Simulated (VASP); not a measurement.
# Ca3GeN (Pm-3m) in VASP: single point with PBEsol

Aim: the single point of Ca3GeN with PBEsol.

All numbers are computed with VASP 6.6.1; they aren't measurements. Logs are shortened: lines on timing, memory, paths and dates and some standing lists are left out, and cuts for length are marked.

## 1. The cell of the first run

Symmetry: Pm-3m, No. 221, cubic system. The conventional cell has a = 4.755 Å, b = 4.755 Å, c = 4.755 Å, α = 90.00°, β = 90.00°, γ = 90.00°. Ca (site symmetry 4/mmm) has 2 N at 2.38 Å within 3.1 Å. Within 4.4 Å of Ge (site symmetry m-3m) lie 12 Ca at 3.36 Å and 8 N at 4.12 Å. N (site symmetry m-3m) has 6 Ca at 2.38 Å within 3.1 Å.

## 2. Single point, PBEsol

Input file INCAR:

```
SYSTEM = Ca3GeN
PREC = Accurate
ENCUT = 520
EDIFF = 1E-7
ISMEAR = 0
SIGMA = 0.1
LREAL = .FALSE.
LASPH = .TRUE.
NELM = 100
ALGO = Fast
ISIF = 2
LWAVE = .FALSE.
LCHARG = .FALSE.
GGA = PS
NBANDS = 32
```

Input file KPOINTS:

```
regular mesh
0
G
  8 8 8
  0 0 0
```

Input file POSCAR:

```
Ca3GeN
1.0
    4.7547520798      0.0000000000      0.0000000000
    0.0000000000      4.7547520798      0.0000000000
    0.0000000000      0.0000000000      4.7547520798
Ca Ge N
3 1 1
Direct
    0.0000000000      0.5000000000      0.5000000000
    0.5000000000      0.0000000000      0.5000000000
    0.5000000000      0.5000000000      0.0000000000
    0.0000000000      0.0000000000      0.0000000000
    0.5000000000      0.5000000000      0.5000000000
```

Potentials or basis: VASP PAW PBE potentials, release 64 (Ca_sv, Ge_d, N).

Started as:

```sh
cat potpaw_PBE.64/Ca_sv/POTCAR potpaw_PBE.64/Ge_d/POTCAR potpaw_PBE.64/N/POTCAR > POTCAR
mpirun -np 1 vasp_std > vasp.out
```

OUTCAR:

```text
SYSTEM = Ca3GeN
   PREC = Accurate
   ENCUT = 520
   EDIFF = 1E-7
   ISMEAR = 0
   LREAL = .FALSE.
   LASPH = .TRUE.
   NELM = 100
   ISIF = 2
   GGA = PS

 ion  position               nearest neighbor table
   1  0.000  0.500  0.500-   5 2.38   5 2.38
   2  0.500  0.000  0.500-   5 2.38   5 2.38
   3  0.500  0.500  0.000-   5 2.38   5 2.38
   4  0.000  0.000  0.000-
   5  0.500  0.500  0.500-   1 2.38   2 2.38   3 2.38   3 2.38   2 2.38   1 2.38

  LATTYP: Found a simple cubic cell.
 ALAT       =     4.7547520798

  Lattice vectors:

 A1 = (   4.7547520798,   0.0000000000,   0.0000000000)
 A2 = (   0.0000000000,   4.7547520798,   0.0000000000)
 A3 = (   0.0000000000,   0.0000000000,   4.7547520798)

Analysis of symmetry for initial positions (statically):
=====================================================================
 Subroutine PRICEL returns:
 Original cell was already a primitive cell.

 Routine SETGRP: Setting up the symmetry group for a
 simple cubic supercell.

 Subroutine GETGRP returns: Found 48 space group operations
 (whereof 48 operations were pure point group operations)
 out of a pool of 48 trial point group operations.

The static configuration has the point symmetry O_h .

Analysis of symmetry for dynamics (positions and initial velocities):
=====================================================================
 Subroutine PRICEL returns:
 Original cell was already a primitive cell.

 Routine SETGRP: Setting up the symmetry group for a
 simple cubic supercell.

 Subroutine GETGRP returns: Found 48 space group operations
 (whereof 48 operations were pure point group operations)
 out of a pool of 48 trial point group operations.

The dynamic configuration has the point symmetry O_h .

 Subroutine INISYM returns: Found 48 space group operations
 (whereof 48 operations are pure point group operations),
 and found     1 'primitive' translations

----------------------------------------------------------------------------------------

                                     Primitive cell

  volume of cell :     107.4939

  direct lattice vectors                    reciprocal lattice vectors
     4.754752080  0.000000000  0.000000000     0.210315908  0.000000000  0.000000000
     0.000000000  4.754752080  0.000000000     0.000000000  0.210315908  0.000000000
     0.000000000  0.000000000  4.754752080     0.000000000  0.000000000  0.210315908

  length of vectors
[... 90 lines left out ...]
   EDIFFG = 0.1E-05   stopping-criterion for IOM
   NSW    =      0    number of steps for IOM
   IBRION =     -1    ionic relax: 0-MD 1-quasi-New 2-CG
   NFREE  =      0    steps in history (QN), initial steepest desc. (CG)
   ISIF   =      2    stress and relaxation
   ISYM   =      2    0-nonsym 1-usesym 2-fastsym
   POTIM  = 0.5000    time-step for ionic-motion
   TEBEG  =    0.0;   TEEND  =   0.0 temperature during run
   PSTRESS=    0.0 pullay stress
   NELECT =      49.0000    total number of electrons
   NUPDOWN=      -1.0000    fix difference up-down
   EMIN   =  10.00;   EMAX   =-10.00  energy-range for DOS
   EFERMI =   0.00;   METHOD = LEGACY
   ISMEAR =     0;   SIGMA  =   0.10  broadening in eV -4-tet -1-fermi 0-gaus
   EFERMI_NEDOS =   21; number of points for ismear=-14 and -15
   IALGO  =     68    algorithm
   IMIX   =      4    mixing-type and parameters
     AMIX     =   0.40;   BMIX     =  1.00
     AMIX_MAG =   1.60;   BMIX_MAG =  1.00
  volume/ion in A,a.u.               =      21.50       145.08
  Fermi-wavevector in a.u.,A,eV,Ry     =   1.259928  2.380918 21.598133  1.587418
  Thomas-Fermi vector in A             =   2.393463
   LORBIT       =      0    0 simple, 1 ext, 2 COOP (PROOUT), +10 PAW based schemes
   GGA     = PS    functional components
   LHFCALC =     F    Hartree Fock is set to
   AEXX    =    0.0000 exact exchange contribution
   IVDW    =     0    specifies the selected vdW correction
   LEPSILON=     F    determine dielectric tensor
   LRPA    =     F    only Hartree local field effects (RPA)
 non-spin polarized calculation
 RMM-DIIS sequential band-by-band and
 Gauss-broadening in eV      SIGMA  =   0.10
  energy-cutoff  :      520.00
  volume of cell :      107.49
 maximum number of plane-waves:      2945
 NGX is ok and might be reduce to    36
   NGX = 17   NGY = 17   NGZ = 17

 number of electron      48.9999994 magnetization

 Free energy of the ion-electron system (eV)
  ---------------------------------------------------
  ext. energy  EPLUGINS =         0.00000000
  ---------------------------------------------------
  free energy    TOTEN  =       -23.92149528 eV

  energy without entropy =      -23.90122426  energy(sigma->0) =      -23.91135977

 E-fermi :   3.1167     XC(G=0):  -9.8166

 val. band max:        3.0821020746   @ k =   0.2500   0.2500   0.1250
 cond. band min:       3.1266434274   @ k =   0.5000   0.1250   0.0000
 fundamental gap:      0.0445413527
 Fermi energy:         3.1166849233

 k-point     1 :       0.0000    0.0000    0.0000
  band No.  band energies     occupation
      1     -36.3700      2.00000
      2     -36.2638      2.00000
      3     -36.2638      2.00000
      4     -19.9664      2.00000
      5     -19.9664      2.00000
      6     -19.9664      2.00000
[... 829 lines left out ...]
     31       7.5584      0.00000
     32       8.0422      0.00000

 [... further k-points ...]

------------------------ aborting loop because EDIFF is reached ----------------------------------------

  FORCE on cell =-STRESS in cart. coord.  units (eV):
  Direction    XX          YY          ZZ          XY          YZ          ZX
  --------------------------------------------------------------------------------------
  -------------------------------------------------------------------------------------
  Total        0.1630966      0.1630966      0.1630966     -0.0000000     -0.0000000      0.0000000
  in kB        2.4309270      2.4309270      2.4309270     -0.0000000     -0.0000000      0.0000000
  external PRESSURE =       2.4309270 kB  Pullay stress =       0.0000000 kB

 VOLUME and BASIS-vectors are now :
 -----------------------------------------------------------------------------
  energy-cutoff  :      520.00
  volume of cell :      107.49
      direct lattice vectors                 reciprocal lattice vectors
     4.754752080  0.000000000  0.000000000     0.210315908  0.000000000  0.000000000
     0.000000000  4.754752080  0.000000000     0.000000000  0.210315908  0.000000000
     0.000000000  0.000000000  4.754752080     0.000000000  0.000000000  0.210315908

 POSITION                                       TOTAL-FORCE (eV/Angst)
 -----------------------------------------------------------------------------------
      0.00000      2.37738      2.37738         0.000000      0.000000      0.000000
      2.37738      0.00000      2.37738         0.000000      0.000000      0.000000
      2.37738      2.37738      0.00000         0.000000      0.000000      0.000000
      0.00000      0.00000      0.00000         0.000000      0.000000      0.000000
      2.37738      2.37738      2.37738         0.000000      0.000000      0.000000
 -----------------------------------------------------------------------------------
    total drift:                                0.000000      0.000000      0.000000

  FREE ENERGIE OF THE ION-ELECTRON SYSTEM (eV)
  ---------------------------------------------------
  free  energy   TOTEN  =       -23.9214952836 eV

  energy  without entropy=      -23.9012242636  energy(sigma->0) =      -23.91135977
```

stdout:

```text
POSCAR found type information on POSCAR CaGeN
 POSCAR found :  3 types and       5 ions
 scaLAPACK will be used
 -----------------------------------------------------------------------------
|                                                                             |
|                                                                             |
[... 64 lines left out ...]
 num prob  num prob WARNING in EDDRMM: call to ZHEGV failed, returncode =   8  4     29
WARNING in EDDRMM: call to ZHEGV failed, returncode =   6  3     21
 num prob RMM:  61    -0.239214776144E+02   -0.26477E-05   -0.31046E-05  3001   0.192E-02    0.892E-03
 num prob  num prob  num prob RMM:  62    -0.239214806540E+02   -0.30396E-05   -0.32582E-05  2494   0.151E-02    0.489E-03
WARNING in EDDRMM: call to ZHEGV failed, returncode =   6  3     26
 num prob WARNING in EDDRMM: cal
```

It took 7.6 min on 1 thread of Oxide Virtual Turin-like, shared host; peak memory 0.25 GiB.

What came out:

* Free energy: -23.9215 eV
* Pressure: 0.2 GPa
* Band gap on the k mesh: zero (an odd number of electrons rules out a gap without spin polarisation)

Caveat: the PAW data sets were made with another functional, which shifts forces and pressure a little.

The gap in the log of VASP goes by the Fermi energy; the results here count the filled bands.